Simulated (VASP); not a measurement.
# LiPb (P4/mmm) in VASP: a series of runs

Runs on LiPb. Level: r2SCAN. Tasks: single point.

Everything below comes from runs of VASP 6.6.1. Logs are shortened: lines on timing, memory, paths and dates and some standing lists are left out, and cuts for length are marked.

**1. The cell of the first run**

The structure is tetragonal, space group P4/mmm (No. 123). The conventional cell has a = 3.452 Å, b = 3.452 Å, c = 3.522 Å, α = 90.00°, β = 90.00°, γ = 90.00°. Within 4.0 Å of Li (site symmetry 4/mmm) lie 8 Pb at 3.01 Å and 6 Li at 3.45 to 3.52 Å. Within 4.0 Å of Pb (site symmetry 4/mmm) lie 8 Li at 3.01 Å and 6 Pb at 3.45 to 3.52 Å.

**2. Single point, r2SCAN (strain -0.0200 x Voigt [1, 1, 0, 0, 0, 0])**

POSCAR

```
LiPb
1.0
    3.4515600000      0.0000000000      0.0000000000
    0.0000000000      3.4515600000      0.0000000000
    0.0000000000      0.0000000000      3.5220000000
Li Pb
1 1
Direct
    0.5000000000      0.5000000000      0.5000000000
    0.0000000000      0.0000000000      0.0000000000
```

INCAR.step1

```
ALGO = Normal ; EDIFF = 1E-4
ENCUT = 520 ; GGA = PE
ISMEAR = 0 ; LASPH = T
LCHARG = F ; LREAL = F
LWAVE = T ; NBANDS = 16
NELM = 60 ; PREC = Accurate
SIGMA = 0.15
```

INCAR.step2

```
ALGO = Normal ; EDIFF = 1E-7
ENCUT = 520 ; ISIF = 2
ISMEAR = 0 ; ISTART = 1
LASPH = T ; LCHARG = F
LMIXTAU = T ; LREAL = F
LWAVE = F ; METAGGA = R2SCAN
NBANDS = 16 ; NELM = 60
PREC = Accurate ; SIGMA = 0.15
```

KPOINTS

```
k-points
0
Gamma
  14 14 14
```

Potentials or basis: VASP PAW PBE potentials, release 64 (Li_sv, Pb_d).

Launch:

```console
$ cat potpaw_PBE.64/Li_sv/POTCAR potpaw_PBE.64/Pb_d/POTCAR > POTCAR
$ cp INCAR.step1 INCAR
$ mpirun -np 1 vasp_std > vasp.out
$ cp INCAR.step2 INCAR
$ mpirun -np 1 vasp_std > vasp.out
```

OUTCAR:

```text
EDIFF = 1E-7
   ENCUT = 520
   ISIF = 2
   ISMEAR = 0
   ISTART = 1
   LASPH = T
   LREAL = F
   METAGGA = R2SCAN
   NELM = 60
   PREC = Accurate

 ion  position               nearest neighbor table
   1  0.500  0.500  0.500-   2 3.01   2 3.01   2 3.01   2 3.01   2 3.01   2 3.01   2 3.01   2 3.01

   2  0.000  0.000  0.000-   1 3.01   1 3.01   1 3.01   1 3.01   1 3.01   1 3.01   1 3.01   1 3.01

  LATTYP: Found a simple tetragonal cell.
 ALAT       =     3.4515600000
 C/A-ratio  =     1.0204081633

  Lattice vectors:

 A1 = (   3.4515600000,   0.0000000000,   0.0000000000)
 A2 = (   0.0000000000,   3.4515600000,   0.0000000000)
 A3 = (   0.0000000000,   0.0000000000,   3.5220000000)

Analysis of symmetry for initial positions (statically):
=====================================================================
 Subroutine PRICEL returns:
 Original cell was already a primitive cell.

 Routine SETGRP: Setting up the symmetry group for a
 simple tetragonal supercell.

 Subroutine GETGRP returns: Found 16 space group operations
 (whereof 16 operations were pure point group operations)
 out of a pool of 16 trial point group operations.

The static configuration has the point symmetry D_4h.

Analysis of symmetry for dynamics (positions and initial velocities):
=====================================================================
 Subroutine PRICEL returns:
 Original cell was already a primitive cell.

 Routine SETGRP: Setting up the symmetry group for a
 simple tetragonal supercell.

 Subroutine GETGRP returns: Found 16 space group operations
 (whereof 16 operations were pure point group operations)
 out of a pool of 16 trial point group operations.

The dynamic configuration has the point symmetry D_4h.

 Subroutine INISYM returns: Found 16 space group operations
 (whereof 16 operations are pure point group operations),
 and found     1 'primitive' translations

----------------------------------------------------------------------------------------

                                     Primitive cell

  volume of cell :      41.9585

  direct lattice vectors                    reciprocal lattice vectors
     3.451560000  0.000000000  0.000000000     0.289724067  0.000000000  0.000000000
     0.000000000  3.451560000  0.000000000     0.000000000  0.289724067  0.000000000
     0.000000000  0.000000000  3.522000000     0.000000000  0.000000000  0.283929585

  length of vectors
     3.451560000  3.451560000  3.522000000     0.289724067  0.289724067  0.283929585

  position of ions in fractional coordinates (direct lattice)
     0.500000000  0.500000000  0.500000000
     0.000000000  0.000000000  0.000000000

  ion indices of the primitive-cell ions
   primitive index   ion index
                 1           1
                 2           2

----------------------------------------------------------------------------------------

 KPOINTS: k-points

Automatic generation of k-mesh.
 Grid dimensions read from file:
 generate k-points for:   14   14   14

 Generating k-lattice:

  Cartesian coordinates                     Fractional coordinates (reciprocal lattice)
     0.020694576  0.000000000  0.000000000     0.071428571  0.000000000  0.000000000
     0.000000000  0.020694576  0.000000000     0.000000000  0.071428571  0.000000000
     0.000000000  0.000000000  0.020280685     0.000000000  0.000000000  0.071428571

  Length of vectors
     0.020694576  0.020694576  0.020280685

  Shift w.r.t. Gamma in fractional coordinates (k-lattice)
     0.000000000  0.000000000  0.000000000

 Subroutine IBZKPT returns following result:
 ===========================================

 Found    288 irreducible k-points:

 Following reciprocal coordinates:
            Coordinates               Weight
  0.000000  0.000000  0.000000      1.000000
  0.071429  0.000000  0.000000      4.000000
  0.142857  0.000000  0.000000      4.000000
  0.214286  0.000000  0.000000      4.000000
  0.285714  0.000000  0.000000      4.000000
  0.357143  0.000000  0.000000      4.000000
[... 16 lines left out ...]
[... 51 lines left out ...]
      4     -11.3277      2.00000
      5     -11.2649      2.00000
      6     -11.2204      2.00000
[... 8 lines left out ...]
     15      16.1320      0.00000
     16      16.8780      0.00000

 k-point     9 :       0.0714    0.0714    0.0000
  band No.  band energies     occupation
      1     -42.4843      2.00000
      2     -11.5370      2.00000
      3     -11.5237      2.00000
      4     -11.2355      2.00000
      5     -11.2348      2.00000
      6     -11.2316      2.00000
[... 8 lines left out ...]
     15      19.7845      0.00000
     16      20.1628      0.00000
[... 172 lines left out ...]
 k-point    19 :       0.3571    0.1429    0.0000
  band No.  band energies     occupation
      1     -42.4828      2.00000
      2     -11.4810      2.00000
      3     -11.3338      2.00000
      4     -11.3169      2.00000
      5     -11.2950      2.00000
      6     -11.2422      2.00000
[... 8 lines left out ...]
     15      17.4492      0.00000
     16      19.7796      0.00000

 k-point    20 :       0.4286    0.1429    0.0000
  band No.  band energies     occupation
      1     -42.4826      2.00000
      2     -11.4779      2.00000
      3     -11.3493      2.00000
      4     -11.3318      2.00000
      5     -11.2550      2.00000
      6     -11.2407      2.00000
[... 8 lines left out ...]
     15      17.6864      0.00000
     16      18.9727      0.00000

 k-point    21 :       0.5000    0.1429    0.0000
  band No.  band energies     occupation
      1     -42.4825      2.00000
      2     -11.4769      2.00000
      3     -11.3549      2.00000
      4     -11.3372      2.00000
      5     -11.2408      2.00000
      6     -11.2402      2.00000
[... 8 lines left out ...]
     15      18.2266      0.00000
     16      18.2701      0.00000

 k-point    22 :       0.2143    0.2143    0.0000
  band No.  band energies     occupation
      1     -42.4832      2.00000
      2     -11.4657      2.00000
      3     -11.3781      2.00000
      4     -11.3100      2.00000
      5     -11.2703      2.00000
      6     -11.2669      2.00000
[... 8 lines left out ...]
     15      17.9589      0.00000
     16      18.1755      0.00000

 k-point    23 :       0.2857    0.2143    0.0000
  band No.  band energies     occupation
      1     -42.4828      2.00000
      2     -11.4529      2.00000
      3     -11.3369      2.00000
      4     -11.3190      2.00000
      5     -11.2926      2.00000
      6     -11.2658      2.00000
[... 8 lines left out ...]
     15      18.1853      0.00000
     16      19.9697      0.00000

 k-point    24 :       0.3571    0.2143    0.0000
  band No.  band energies     occupation
      1     -42.4825      2.00000
      2     -11.4457      2.00000
      3     -11.3609      2.00000
      4     -11.3141      2.00000
      5     -11.2635      2.00000
      6     -11.2620      2.00000
[... 8 lines left out ...]
     15      18.6684      0.00000
     16      20.3502      0.00000

 [... further k-points ...]

------------------------ aborting loop because EDIFF is reached ----------------------------------------

  FORCE on cell =-STRESS in cart. coord.  units (eV):
  Direction    XX          YY          ZZ          XY          YZ          ZX
  --------------------------------------------------------------------------------------
  -------------------------------------------------------------------------------------
  Total        0.6313647      0.6313647      0.4060585      0.0000000     -0.0000000      0.0000000
  in kB       24.1085261     24.1085261     15.5052584      0.0000000     -0.0000000      0.0000000
  external PRESSURE =      21.2407702 kB  Pullay stress =       0.0000000 kB

 VOLUME and BASIS-vectors are now :
 -----------------------------------------------------------------------------
  energy-cutoff  :      520.00
  volume of cell :       41.96
      direct lattice vectors                 reciprocal lattice vectors
     3.451560000  0.000000000  0.000000000     0.289724067  0.000000000  0.000000000
     0.000000000  3.451560000  0.000000000     0.000000000  0.289724067  0.000000000
     0.000000000  0.000000000  3.522000000     0.000000000  0.000000000  0.283929585

 POSITION                                       TOTAL-FORCE (eV/Angst)
 -----------------------------------------------------------------------------------
      1.72578      1.72578      1.76100         0.000000      0.000000      0.000000
      0.00000      0.00000      0.00000         0.000000      0.000000      0.000000
 -----------------------------------------------------------------------------------
    total drift:                               -0.000000      0.000000      0.000000

  FREE ENERGIE OF THE ION-ELECTRON SYSTEM (eV)
  ---------------------------------------------------
  free  energy   TOTEN  =       -59.3191782798 eV

  energy  without entropy=      -59.3122437283  energy(sigma->0) =      -59.31571100
```

Wall time 7 min (1 thread of Intel Xeon Platinum 8488C (Sapphire Rapids), shared host); peak memory 0.31 GiB.

What came out:

* Free energy: -59.3192 eV
* Band gap on the k mesh: zero (an odd number of electrons rules out a gap without spin polarisation)

Levels at points of the mesh, in eV from the Fermi level:
| k point | band 5 | band 6 | band 7 | band 8 | band 9 | band 10 | band 11 | band 12 |
| --- | --- | --- | --- | --- | --- | --- | --- | --- |
| (0.00, 0.00, 0.00) | -17.27 | -17.26 | -11.40 | 2.15 | 2.65 | 2.65 | 6.54 | 7.06 |
| (0.50, 0.00, 0.00) | -17.31 | -17.26 | -9.56 | -4.45 | 4.75 | 5.26 | 6.91 | 7.96 |
| (0.50, 0.50, 0.00) | -17.37 | -17.10 | -7.47 | -3.14 | -3.14 | 2.81 | 6.98 | 9.29 |
| (0.00, 0.00, 0.50) | -17.34 | -17.26 | -9.74 | -4.47 | 5.09 | 5.09 | 7.16 | 8.30 |
| (0.50, 0.00, 0.50) | -17.35 | -17.12 | -7.67 | -3.27 | -3.16 | 2.70 | 7.33 | 9.63 |
| (0.50, 0.50, 0.50) | -17.12 | -17.10 | -5.69 | -0.89 | -0.89 | -0.71 | 2.80 | 2.80 |

Caveat: the cell differs from its parent crystal (strain -0.0200 x Voigt [1, 1, 0, 0, 0, 0]); the cutoff is under 1.25 times the usual one of these potentials, so pressure, stress and relaxed cells hold a basis-set (Pulay) error; the PAW data sets were made with another functional, which shifts forces and pressure a little; spin-orbit coupling is left out, which moves the levels of the heavy elements.

**3. Single point, r2SCAN (strain -0.0150 x Voigt [1, 1, 0, 0, 0, 0])**

POSCAR

```
LiPb
1.0
    3.4691700000      0.0000000000      0.0000000000
    0.0000000000      3.4691700000      0.0000000000
    0.0000000000      0.0000000000      3.5220000000
Li Pb
1 1
Direct
    0.5000000000      0.5000000000      0.5000000000
    0.0000000000      0.0000000000      0.0000000000
```

INCAR.step1

```
  PREC = Accurate
  ENCUT = 520
  ISMEAR = 0
  SIGMA = 0.15
  LREAL = F
  LASPH = T
  NELM = 60
  NBANDS = 16
  GGA = PE
  ALGO = Normal
  EDIFF = 1E-4
  LWAVE = T
  LCHARG = F
```

INCAR.step2

```
  PREC = Accurate
  ENCUT = 520
  EDIFF = 1E-6
  ISMEAR = 0
  SIGMA = 0.15
  LREAL = F
  LASPH = T
  NELM = 60
  ALGO = Normal
  ISIF = 2
  LWAVE = F
  LCHARG = F
  METAGGA = R2SCAN
  LMIXTAU = T
  NBANDS = 16
  ISTART = 1
```

KPOINTS

```
Automatic mesh
0
Gamma
  14 14 14
```

Potentials or basis: VASP PAW PBE potentials, release 64 (Li_sv, Pb_d).

Launch:

```console
$ cat potpaw_PBE.64/Li_sv/POTCAR potpaw_PBE.64/Pb_d/POTCAR > POTCAR
$ cp INCAR.step1 INCAR
$ mpirun -np 1 vasp_std > vasp.out
$ cp INCAR.step2 INCAR
$ mpirun -np 1 vasp_std > vasp.out
```

Run time: 7.2 min. Hardware: 1 thread of Intel Xeon Platinum 8488C (Sapphire Rapids), shared host; peak memory 0.31 GiB.

It converged, with:

* Free energy: -59.3253 eV
* Band gap on the k mesh: zero (an odd number of electrons rules out a gap without spin polarisation)

Levels at points of the mesh, in eV from the Fermi level:
```
           k point  band 6  band 7  band 8  band 9  band 10  band 11  band 12  band 13
(0.00, 0.00, 0.00)  -17.25  -11.33    2.23    2.60     2.60     6.57     6.98     7.00
(0.50, 0.00, 0.00)  -17.25   -9.54   -4.40    4.78     5.16     6.87     7.99     8.33
(0.50, 0.50, 0.00)  -17.10   -7.50   -3.11   -3.11     2.78     6.96     9.33     9.70
(0.00, 0.00, 0.50)  -17.25   -9.67   -4.42    5.04     5.04     7.06     8.25     8.25
(0.50, 0.00, 0.50)  -17.11   -7.64   -3.20   -3.12     2.69     7.22     9.58     9.97
(0.50, 0.50, 0.50)  -17.09   -5.73   -0.86   -0.86    -0.72     2.81     2.81     2.86
```

Caveat: the cell differs from its parent crystal (strain -0.0150 x Voigt [1, 1, 0, 0, 0, 0]); the cutoff is under 1.25 times the usual one of these potentials, so pressure, stress and relaxed cells hold a basis-set (Pulay) error; the PAW data sets were made with another functional, which shifts forces and pressure a little; spin-orbit coupling is left out, which moves the levels of the heavy elements.

**4. Single point, r2SCAN (strain -0.0100 x Voigt [1, 1, 0, 0, 0, 0])**

POSCAR

```
LiPb
1.0
    3.4867800000      0.0000000000      0.0000000000
    0.0000000000      3.4867800000      0.0000000000
    0.0000000000      0.0000000000      3.5220000000
Li Pb
1 1
Direct
    0.5000000000      0.5000000000      0.5000000000
    0.0000000000      0.0000000000      0.0000000000
```

INCAR.step1

```
SYSTEM = LiPb
  PREC = Accurate
  ENCUT = 520
  ISMEAR = 0
  SIGMA = 0.15
  LREAL = .False.
  LASPH = .True.
  NELM = 80
  NBANDS = 16
  GGA = PE
  ALGO = Normal
  EDIFF = 1E-4
  LWAVE = .True.
  LCHARG = .False.
```

INCAR.step2

```
SYSTEM = LiPb
  PREC = Accurate
  ENCUT = 520
  EDIFF = 1E-6
  ISMEAR = 0
  SIGMA = 0.15
  LREAL = .False.
  LASPH = .True.
  NELM = 80
  ALGO = Normal
  ISIF = 2
  LWAVE = .False.
  LCHARG = .True.
  METAGGA = R2SCAN
  LMIXTAU = .True.
  LELF = .True.
  LVHAR = .True.
  NBANDS = 16
  ISTART = 1
```

KPOINTS

```
regular mesh
0
Gamma
  14 14 14
  0 0 0
```

Launch:

```console
$ cat potpaw_PBE.64/Li_sv/POTCAR potpaw_PBE.64/Pb_d/POTCAR > POTCAR
$ cp INCAR.step1 INCAR
$ mpirun -np 1 vasp_std > vasp.out
$ cp INCAR.step2 INCAR
$ mpirun -np 1 vasp_std > vasp.out
```

Wall time 6.5 min (1 thread of Intel Xeon Platinum 8488C (Sapphire Rapids), shared host); peak memory 0.31 GiB.

Results (log left out):

| Quantity | Value |
| --- | --- |
| Free energy | -59.3301 eV |
| Band gap on the k mesh | zero (an odd number of electrons rules out a gap without spin polarisation) |

Levels at points of the mesh, in eV from the Fermi level:
| k point | band 6 | band 7 | band 8 | band 9 | band 10 | band 11 | band 12 | band 13 |
| --- | --- | --- | --- | --- | --- | --- | --- | --- |
| (0.00, 0.00, 0.00) | -17.25 | -11.27 | 2.31 | 2.55 | 2.55 | 6.58 | 6.89 | 6.94 |
| (0.50, 0.00, 0.00) | -17.24 | -9.52 | -4.36 | 4.81 | 5.06 | 6.84 | 8.03 | 8.25 |
| (0.50, 0.50, 0.00) | -17.10 | -7.53 | -3.08 | -3.08 | 2.76 | 6.94 | 9.36 | 9.73 |
| (0.00, 0.00, 0.50) | -17.24 | -9.61 | -4.37 | 4.98 | 4.98 | 6.96 | 8.20 | 8.20 |
| (0.50, 0.00, 0.50) | -17.10 | -7.63 | -3.14 | -3.09 | 2.70 | 7.11 | 9.52 | 9.91 |
| (0.50, 0.50, 0.50) | -17.09 | -5.76 | -0.83 | -0.83 | -0.74 | 2.82 | 2.82 | 2.85 |

Caveat: the cell differs from its parent crystal (strain -0.0100 x Voigt [1, 1, 0, 0, 0, 0]); the cutoff is under 1.25 times the usual one of these potentials, so pressure, stress and relaxed cells hold a basis-set (Pulay) error; the PAW data sets were made with another functional, which shifts forces and pressure a little; spin-orbit coupling is left out, which moves the levels of the heavy elements.

**5. Single point, r2SCAN (strain -0.0050 x Voigt [1, 1, 0, 0, 0, 0])**

POSCAR

```
LiPb
1.0
    3.5043900000      0.0000000000      0.0000000000
    0.0000000000      3.5043900000      0.0000000000
    0.0000000000      0.0000000000      3.5220000000
Li Pb
1 1
Direct
    0.5000000000      0.5000000000      0.5000000000
    0.0000000000      0.0000000000      0.0000000000
```

INCAR.step1

```
SYSTEM = LiPb
PREC = Accurate
ENCUT = 520
ISMEAR = 0
SIGMA = 0.15
LREAL = .FALSE.
LASPH = .TRUE.
NELM = 100
NBANDS = 16
GGA = PE
ALGO = Normal
EDIFF = 1E-4
LWAVE = .TRUE.
LCHARG = .FALSE.
```

INCAR.step2

```
SYSTEM = LiPb
PREC = Accurate
ENCUT = 520
EDIFF = 1E-6
ISMEAR = 0
SIGMA = 0.15
LREAL = .FALSE.
LASPH = .TRUE.
NELM = 100
ALGO = Normal
ISIF = 2
LWAVE = .FALSE.
LCHARG = .FALSE.
METAGGA = R2SCAN
LMIXTAU = .TRUE.
NBANDS = 16
ISTART = 1
```

KPOINTS

```
regular mesh
0
G
  14 14 14
  0 0 0
```

Launch:

```console
$ cat potpaw_PBE.64/Li_sv/POTCAR potpaw_PBE.64/Pb_d/POTCAR > POTCAR
$ cp INCAR.step1 INCAR
$ mpirun -np 1 vasp_std > vasp.out
$ cp INCAR.step2 INCAR
$ mpirun -np 1 vasp_std > vasp.out
```

Run time: 7.2 min. Hardware: 1 thread of Intel Xeon Platinum 8488C (Sapphire Rapids), shared host; peak memory 0.31 GiB.

The run converged. Its results:

- Free energy: -59.3334 eV
- Band gap on the k mesh: zero (an odd number of electrons rules out a gap without spin polarisation)

Levels at points of the mesh, in eV from the Fermi level:
| k point | band 6 | band 7 | band 8 | band 9 | band 10 | band 11 | band 12 | band 13 |
| --- | --- | --- | --- | --- | --- | --- | --- | --- |
| (0.00, 0.00, 0.00) | -17.24 | -11.21 | 2.38 | 2.50 | 2.50 | 6.55 | 6.83 | 6.88 |
| (0.50, 0.00, 0.00) | -17.23 | -9.50 | -4.31 | 4.84 | 4.96 | 6.80 | 8.06 | 8.18 |
| (0.50, 0.50, 0.00) | -17.09 | -7.56 | -3.05 | -3.05 | 2.73 | 6.92 | 9.39 | 9.76 |
| (0.00, 0.00, 0.50) | -17.23 | -9.54 | -4.32 | 4.92 | 4.92 | 6.85 | 8.15 | 8.15 |
| (0.50, 0.00, 0.50) | -17.10 | -7.61 | -3.08 | -3.05 | 2.70 | 7.00 | 9.47 | 9.85 |
| (0.50, 0.50, 0.50) | -17.09 | -5.79 | -0.79 | -0.79 | -0.75 | 2.83 | 2.83 | 2.84 |

Caveat: the cell differs from its parent crystal (strain -0.0050 x Voigt [1, 1, 0, 0, 0, 0]); the cutoff is under 1.25 times the usual one of these potentials, so pressure, stress and relaxed cells hold a basis-set (Pulay) error; the PAW data sets were made with another functional, which shifts forces and pressure a little; spin-orbit coupling is left out, which moves the levels of the heavy elements.

**6. Summary**

```tsv
cell	gap on the mesh (eV)
a = 3.452, b = 3.452, c = 3.522 Å, 2 atoms	none
a = 3.469, b = 3.469, c = 3.522 Å, 2 atoms	none
a = 3.487, b = 3.487, c = 3.522 Å, 2 atoms	none
a = 3.504, b = 3.504, c = 3.522 Å, 2 atoms	none
```

Alike in all rows: task single point; level r2SCAN; potentials or basis VASP PAW PBE potentials, release 64 (Li_sv, Pb_d); no spin polarisation; k mesh 14 × 14 × 14; cutoff (eV) 520; smearing gaussian 0.15 eV.

Caveats: the cutoff is under 1.25 times the usual one of these potentials, so pressure, stress and relaxed cells hold a basis-set (Pulay) error; the PAW data sets were made with another functional, which shifts forces and pressure a little; spin-orbit coupling is left out, which moves the levels of the heavy elements.

Total energies depend on the potentials used, so only differences within one code and one set of settings carry meaning.
